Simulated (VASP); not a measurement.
# Li2Mg (Cmcm) in VASP: single point with PBEsol

Aim: the single point of Li2Mg with PBEsol.

Program: VASP 6.6.1. These are calculated values, not measurements. Logs are shortened: lines on timing, memory, paths and dates and some standing lists are left out, and cuts for length are marked.

## Step 1: The crystal as given

It takes space group Cmcm (No. 63, orthorhombic). The conventional cell has a = 3.291 Å, b = 14.846 Å, c = 4.903 Å, α = 90.00°, β = 90.00°, γ = 90.00°. Around Li (site symmetry m2m) lie 4 Li at 2.90 to 3.29 Å and 6 Mg at 2.96 to 3.00 Å. Around Li (site symmetry m2m) lie 8 Li at 2.90 to 3.29 Å and 2 Mg at 3.01 Å. Around Mg (site symmetry m2m) lie 8 Li at 2.96 to 3.01 Å and 4 Mg at 3.29 to 3.35 Å.

The cell comes from a database or a generator and needn't be the stable form of this composition.

## Step 2: Single point, PBEsol

File INCAR:

```
SYSTEM = Li2Mg
  PREC = Accurate
  ENCUT = 520
  EDIFF = 1E-6
  ISMEAR = -1
  SIGMA = 0.05
  LREAL = .FALSE.
  LASPH = .TRUE.
  NELM = 80
  ALGO = Normal
  ISIF = 2
  LWAVE = .FALSE.
  LCHARG = .TRUE.
  GGA = PS
  LELF = .TRUE.
  LVHAR = .TRUE.
  NBANDS = 17
```

File KPOINTS:

```
Automatic mesh
0
G
  7 7 5
  0 0 0
```

File POSCAR:

```
Li2Mg
1.0
    1.6453150000     -7.4229900000      0.0000000000
    1.6453150000      7.4229900000      0.0000000000
    0.0000000000      0.0000000000      4.9030690000
Li Mg
4 2
Direct
    0.5921940000      0.4078060000      0.7500000000
    0.2531840000      0.7468160000      0.7500000000
    0.4078060000      0.5921940000      0.2500000000
    0.7468160000      0.2531840000      0.2500000000
    0.9230400000      0.0769600000      0.7500000000
    0.0769600000      0.9230400000      0.2500000000
```

Potentials or basis: VASP PAW PBE potentials, release 64 (Li_sv, Mg).

Started as:

```bash
> cat potpaw_PBE.64/Li_sv/POTCAR potpaw_PBE.64/Mg/POTCAR > POTCAR
> mpirun -np 1 vasp_std > vasp.out
```

OUTCAR:

```text
SYSTEM = Li2Mg
   PREC = Accurate
   ENCUT = 520
   EDIFF = 1E-6
   ISMEAR = -1
   LREAL = .FALSE.
   LASPH = .TRUE.
   NELM = 80
   ISIF = 2
   GGA = PS

 ion  position               nearest neighbor table
   1  0.592  0.408  0.750-   6 2.96   6 2.96   6 2.96   6 2.96   5 3.00   5 3.00
   2  0.253  0.747  0.750-   5 3.01   5 3.01
   3  0.408  0.592  0.250-   5 2.96   5 2.96   5 2.96   5 2.96   6 3.00   6 3.00
   4  0.747  0.253  0.250-   6 3.01   6 3.01
   5  0.923  0.077  0.750-   3 2.96   3 2.96   3 2.96   3 2.96   1 3.00   1 3.00   2 3.01   2 3.01
                             6 3.35   6 3.35
   6  0.077  0.923  0.250-   1 2.96   1 2.96   1 2.96   1 2.96   3 3.00   3 3.00   4 3.01   4 3.01
                             5 3.35   5 3.35

  LATTYP: Found a base centered orthorhombic cell.
 ALAT       =     3.2906300000
 B/A-ratio  =     4.5115920052
 C/A-ratio  =     1.4900092080

  Lattice vectors:

 A1 = (   1.6453150000,  -7.4229900000,   0.0000000000)
 A2 = (   1.6453150000,   7.4229900000,   0.0000000000)
 A3 = (   0.0000000000,   0.0000000000,   4.9030690000)

Analysis of symmetry for initial positions (statically):
=====================================================================
 Subroutine PRICEL returns:
 Original cell was already a primitive cell.

 Routine SETGRP: Setting up the symmetry group for a
 base centered orthorhombic supercell.

 Subroutine GETGRP returns: Found  8 space group operations
 (whereof  4 operations were pure point group operations)
 out of a pool of  8 trial point group operations.

The static configuration has the point symmetry C_2h.
 The point group associated with its full space group is D_2h.

Analysis of symmetry for dynamics (positions and initial velocities):
=====================================================================
 Subroutine PRICEL returns:
 Original cell was already a primitive cell.

 Routine SETGRP: Setting up the symmetry group for a
 base centered orthorhombic supercell.

 Subroutine GETGRP returns: Found  8 space group operations
 (whereof  4 operations were pure point group operations)
 out of a pool of  8 trial point group operations.

The dynamic configuration has the point symmetry C_2h.
 The point group associated with its full space group is D_2h.

 Subroutine INISYM returns: Found  8 space group operations
 (whereof  4 operations are pure point group operations),
 and found     1 'primitive' translations

----------------------------------------------------------------------------------------

                                     Primitive cell

  volume of cell :     119.7639

  direct lattice vectors                    reciprocal lattice vectors
     1.645315000 -7.422990000  0.000000000     0.303893175 -0.067358302  0.000000000
     1.645315000  7.422990000  0.000000000     0.303893175  0.067358302  0.000000000
     0.000000000  0.000000000  4.903069000     0.000000000  0.000000000  0.203953891

  length of vectors
     7.603146848  7.603146848  4.903069000     0.311268699  0.311268699  0.203953891

  position of ions in fractional coordinates (direct lattice)
     0.592194000  0.407806000  0.750000000
     0.253184000  0.746816000  0.750000000
     0.407806000  0.592194000  0.250000000
     0.746816000  0.253184000  0.250000000
     0.923040000  0.076960000  0.750000000
     0.076960000  0.923040000  0.250000000

  ion indices of the primitive-cell ions
   primitive index   ion index
                 1           1
                 2           2
                 3           3
                 4           4
                 5           5
                 6           6

----------------------------------------------------------------------------------------

 KPOINTS: Automatic mesh

Automatic generation of k-mesh.
 Grid dimensions read from file:
 generate k-points for:    7    7    5

 Generating k-lattice:

  Cartesian coordinates                     Fractional coordinates (reciprocal lattice)
     0.043413311 -0.009622615  0.000000000     0.142857143  0.000000000  0.000000000
     0.043413311  0.009622615  0.000000000     0.000000000  0.142857143  0.000000000
     0.000000000  0.000000000  0.040790778     0.000000000  0.000000000  0.200000000

  Length of vectors
     0.044466957  0.044466957  0.040790778

  Shift w.r.t. Gamma in fractional coordinates (k-lattice)
     0.000000000  0.000000000  0.000000000

 Subroutine IBZKPT returns following result:
 ===========================================

 Found     48 irreducible k-points:

 Following reciprocal coordinates:
            Coordinates               Weight
  0.000000  0.000000  0.000000      1.000000
  0.142857  0.000000  0.000000      4.000000
  0.285714  0.000000  0.000000      4.000000
  0.428571  0.000000  0.000000      4.000000
  0.142857  0.142857  0.000000      2.000000
  0.285714  0.142857  0.000000      4.000000
[... 16 lines left out ...]
  0.428571  0.142857  0.200000      8.000000
 -0.428571  0.142857  0.200000      8.000000
 [... further k-points ...]
   k-points           NKPTS =     48   k-points in BZ     NKDIM =     48   number of bands    NBANDS=     17
   number of dos      NEDOS =    301   number of ions     NIONS =      6
   total plane-waves  NPLWV = 129600
   dimension x,y,z NGX =    60 NGY =   60 NGZ =   36
   dimension x,y,z NGXF=   120 NGYF=  120 NGZF=   72
   ions per type =               4   2
   NGX,Y,Z   is equivalent  to a cutoff of  13.12, 13.12, 12.21 a.u.
   NGXF,Y,Z  is equivalent  to a cutoff of  26.24, 26.24, 24.41 a.u.
 SYSTEM =  Li2Mg
   PREC   = accura    normal or accurate (medium, high low for compatibility)
   ISTART =      0    job   : 0-new  1-cont  2-samecut
   ICHARG =      2    charge: 1-file 2-atom 10-const
   ISPIN  =      1    spin polarized calculation?
   LNONCOLLINEAR =      F non collinear calculations
   LSORBIT =      F    spin-orbit coupling
   LASPH  =      T    aspherical Exc in radial PAW
   ENCUT  =  520.0 eV  38.22 Ry    6.18 a.u.  14.14 14.14  9.12*2*pi/ulx,y,z
   NELM   =     80;   NELMIN=  2; NELMDL= -5     # of ELM steps
   EDIFF  = 0.1E-05   stopping-criterion for ELM
   LREAL  =      F    real-space projection
   EDIFFG = 0.1E-04   stopping-criterion for IOM
   NSW    =      0    number of steps for IOM
   IBRION =     -1    ionic relax: 0-MD 1-quasi-New 2-CG
   NFREE  =      0    steps in history (QN), initial steepest desc. (CG)
   ISIF   =      2    stress and relaxation
   ISYM   =      2    0-nonsym 1-usesym 2-fastsym
   POTIM  = 0.5000    time-step for ionic-motion
   TEBEG  =    0.0;   TEEND  =   0.0 temperature during run
   PSTRESS=    0.0 pullay stress
   NELECT =      16.0000    total number of electrons
   NUPDOWN=      -1.0000    fix difference up-down
   EMIN   =  10.00;   EMAX   =-10.00  energy-range for DOS
   EFERMI =   0.00;   METHOD = LEGACY
   ISMEAR =    -1;   SIGMA  =   0.05  broadening in eV -4-tet -1-fermi 0-gaus
   EFERMI_NEDOS =   21; number of points for ismear=-14 and -15
   IALGO  =     38    algorithm
   IMIX   =      4    mixing-type and parameters
     AMIX     =   0.40;   BMIX     =  1.00
     AMIX_MAG =   1.60;   BMIX_MAG =  1.00
  volume/ion in A,a.u.               =      19.96       134.70
  Fermi-wavevector in a.u.,A,eV,Ry     =   0.836899  1.581509  9.529511  0.700399
  Thomas-Fermi vector in A             =   1.950699
   LORBIT       =      0    0 simple, 1 ext, 2 COOP (PROOUT), +10 PAW based schemes
   GGA     = PS    functional components
   LHFCALC =     F    Hartree Fock is set to
   AEXX    =    0.0000 exact exchange contribution
   IVDW    =     0    specifies the selected vdW correction
   LEPSILON=     F    determine dielectric tensor
   LRPA    =     F    only Hartree local field effects (RPA)
 non-spin polarized calculation
  energy-cutoff  :      520.00
  volume of cell :      119.76
 maximum number of plane-waves:      3247
 NGX is ok and might be reduce to    60
   NGX = 29   NGY = 29   NGZ = 19

 number of electron      16.0000017 magnetization

 Free energy of the ion-electron system (eV)
  ---------------------------------------------------
  ext. energy  EPLUGINS =         0.00000000
  ---------------------------------------------------
  free energy    TOTEN  =       -11.58481282 eV

  energy without entropy =      -11.56227398  energy(sigma->0) =      -11.57354340

 E-fermi :   1.4188     XC(G=0):  -7.7546

 val. band max:        1.3787809102   @ k =   0.4286   0.1429   0.4000
 cond. band min:       1.4245976863   @ k =   0.1429   0.0000   0.4000
 fundamental gap:      0.0458167761
 Fermi energy:         1.4187712169

 k-point     1 :       0.0000    0.0000    0.0000
  band No.  band energies     occupation
      1     -44.3447      2.00000
      2     -44.3256      2.00000
      3     -44.1286      2.00000
      4     -44.1279      2.00000
      5      -3.7573      2.00000
      6      -1.4992      2.00000
[... 9 lines left out ...]
     16       8.2296      0.00000
     17       8.2689      0.00000

 k-point     2 :       0.1429    0.0000    0.0000
  band No.  band energies     occupation
      1     -44.3432      2.00000
      2     -44.3260      2.00000
      3     -44.1281      2.00000
      4     -44.1274      2.00000
      5      -3.4988      2.00000
      6      -1.3495      2.00000
[... 9 lines left out ...]
     16       6.9396      0.00000
     17       7.5043      0.00000

 k-point     3 :       0.2857    0.0000    0.0000
  band No.  band energies     occupation
      1     -44.3394      2.00000
      2     -44.3275      2.00000
      3     -44.1270      2.00000
      4     -44.1263      2.00000
      5      -2.7313      2.00000
      6      -0.8312      2.00000
[... 9 lines left out ...]
     16       6.7626      0.00000
     17       7.5839      0.00000

 k-point     4 :       0.4286    0.0000    0.0000
  band No.  band energies     occupation
      1     -44.3345      2.00000
      2     -44.3303      2.00000
      3     -44.1261      2.00000
      4     -44.1253      2.00000
      5      -1.5111      2.00000
      6       0.0673      2.00000
[... 9 lines left out ...]
     16       6.6815      0.00000
     17       6.7368      0.00000

 k-point     5 :       0.1429    0.1429    0.0000
  band No.  band energies     occupation
      1     -44.3393      2.00000
      2     -44.3274      2.00000
      3     -44.1269      2.00000
      4     -44.1262      2.00000
      5      -2.7618      2.00000
      6      -0.4895      2.00000
[... 9 lines left out ...]
     16       6.7371      0.00000
     17       7.3005      0.00000

 k-point     6 :       0.2857    0.1429    0.0000
  band No.  band energies     occupation
      1     -44.3345      2.00000
      2     -44.3303      2.00000
      3     -44.1261      2.00000
      4     -44.1254      2.00000
      5      -1.5686      2.00000
      6       0.4734      2.00000
[... 9 lines left out ...]
     16       6.5103      0.00000
     17       6.5214      0.00000
[... 281 lines left out ...]
 k-point    21 :       0.1429    0.1429    0.2000
  band No.  band energies     occupation
      1     -44.3382      2.00000
      2     -44.3286      2.00000
      3     -44.1269      2.00000
      4     -44.1264      2.00000
      5      -2.5512      2.00000
      6      -0.4089      2.00000
[... 9 lines left out ...]
     16       7.4656      0.00000
     17       7.4896      0.00000

 k-point    22 :       0.2857    0.1429    0.2000
  band No.  band energies     occupation
      1     -44.3341      2.00000
      2     -44.3307      2.00000
      3     -44.1260      2.00000
      4     -44.1254      2.00000
      5      -1.3486      2.00000
      6       0.6340      2.00000
[... 9 lines left out ...]
     16       6.0347      0.00000
     17       7.7122      0.00000

 k-point    23 :       0.4286    0.1429    0.2000
  band No.  band energies     occupation
      1     -44.3341      2.00000
      2     -44.3307      2.00000
      3     -44.1260      2.00000
      4     -44.1254      2.00000
      5      -1.2000      2.00000
      6      -0.0909      2.00000
[... 9 lines left out ...]
     16       6.6833      0.00000
     17       7.1609      0.00000

 k-point    24 :      -0.4286    0.1429    0.2000
  band No.  band energies     occupation
      1     -44.3382      2.00000
      2     -44.3286      2.00000
      3     -44.1269      2.00000
      4     -44.1263      2.00000
      5      -2.4399      2.00000
      6      -1.0814      2.00000
[... 9 lines left out ...]
     16       7.3306      0.00000
     17       7.5020      0.00000

 [... further k-points ...]

------------------------ aborting loop because EDIFF is reached ----------------------------------------

  FORCE on cell =-STRESS in cart. coord.  units (eV):
  Direction    XX          YY          ZZ          XY          YZ          ZX
  --------------------------------------------------------------------------------------
  -------------------------------------------------------------------------------------
  Total        0.2311546     -0.3516988     -0.0101885      0.0000000      0.0000000      0.0000000
  in kB        3.0923393     -4.7049562     -0.1363001      0.0000000      0.0000000      0.0000000
  external PRESSURE =      -0.5829723 kB  Pullay stress =       0.0000000 kB

 VOLUME and BASIS-vectors are now :
 -----------------------------------------------------------------------------
  energy-cutoff  :      520.00
  volume of cell :      119.76
      direct lattice vectors                 reciprocal lattice vectors
     1.645315000 -7.422990000  0.000000000     0.303893175 -0.067358302  0.000000000
     1.645315000  7.422990000  0.000000000     0.303893175  0.067358302  0.000000000
     0.000000000  0.000000000  4.903069000     0.000000000  0.000000000  0.203953891

 POSITION                                       TOTAL-FORCE (eV/Angst)
 -----------------------------------------------------------------------------------
      1.64532     -1.36871      3.67730         0.000000      0.046286     -0.000000
      1.64532      3.66423      3.67730         0.000000      0.016500     -0.000000
      1.64532      1.36871      1.22577         0.000000     -0.046286      0.000000
      1.64532     -3.66423      1.22577         0.000000     -0.016500      0.000000
      1.64532     -6.28044      3.67730         0.000000     -0.045338     -0.000000
      1.64532      6.28044      1.22577         0.000000      0.045338     -0.000000
 -----------------------------------------------------------------------------------
    total drift:                                0.000000      0.000000     -0.000000

  FREE ENERGIE OF THE ION-ELECTRON SYSTEM (eV)
  ---------------------------------------------------
  free  energy   TOTEN  =       -11.5848128182 eV

  energy  without entropy=      -11.5622739785  energy(sigma->0) =      -11.57354340
```

Run time: 100 s. Hardware: 1 thread of Intel Xeon 6975P-C, shared host; peak memory 0.38 GiB.

What came out:

* Free energy: -11.5848 eV
* Largest force: 0.046 eV/Å
* Band gap on the k mesh: none (metal or under the smearing width)

Forces on the atoms (eV/Å):
```
Li   0.000  0.046  0.000
Li   0.000  0.017  0.000
Li   0.000 -0.046  0.000
Li   0.000 -0.017  0.000
Mg   0.000 -0.045  0.000
Mg   0.000  0.045  0.000
```

Caveat: the cutoff is under 1.25 times the usual one of these potentials, so pressure, stress and relaxed cells hold a basis-set (Pulay) error; the PAW data sets were made with another functional, which shifts forces and pressure a little.
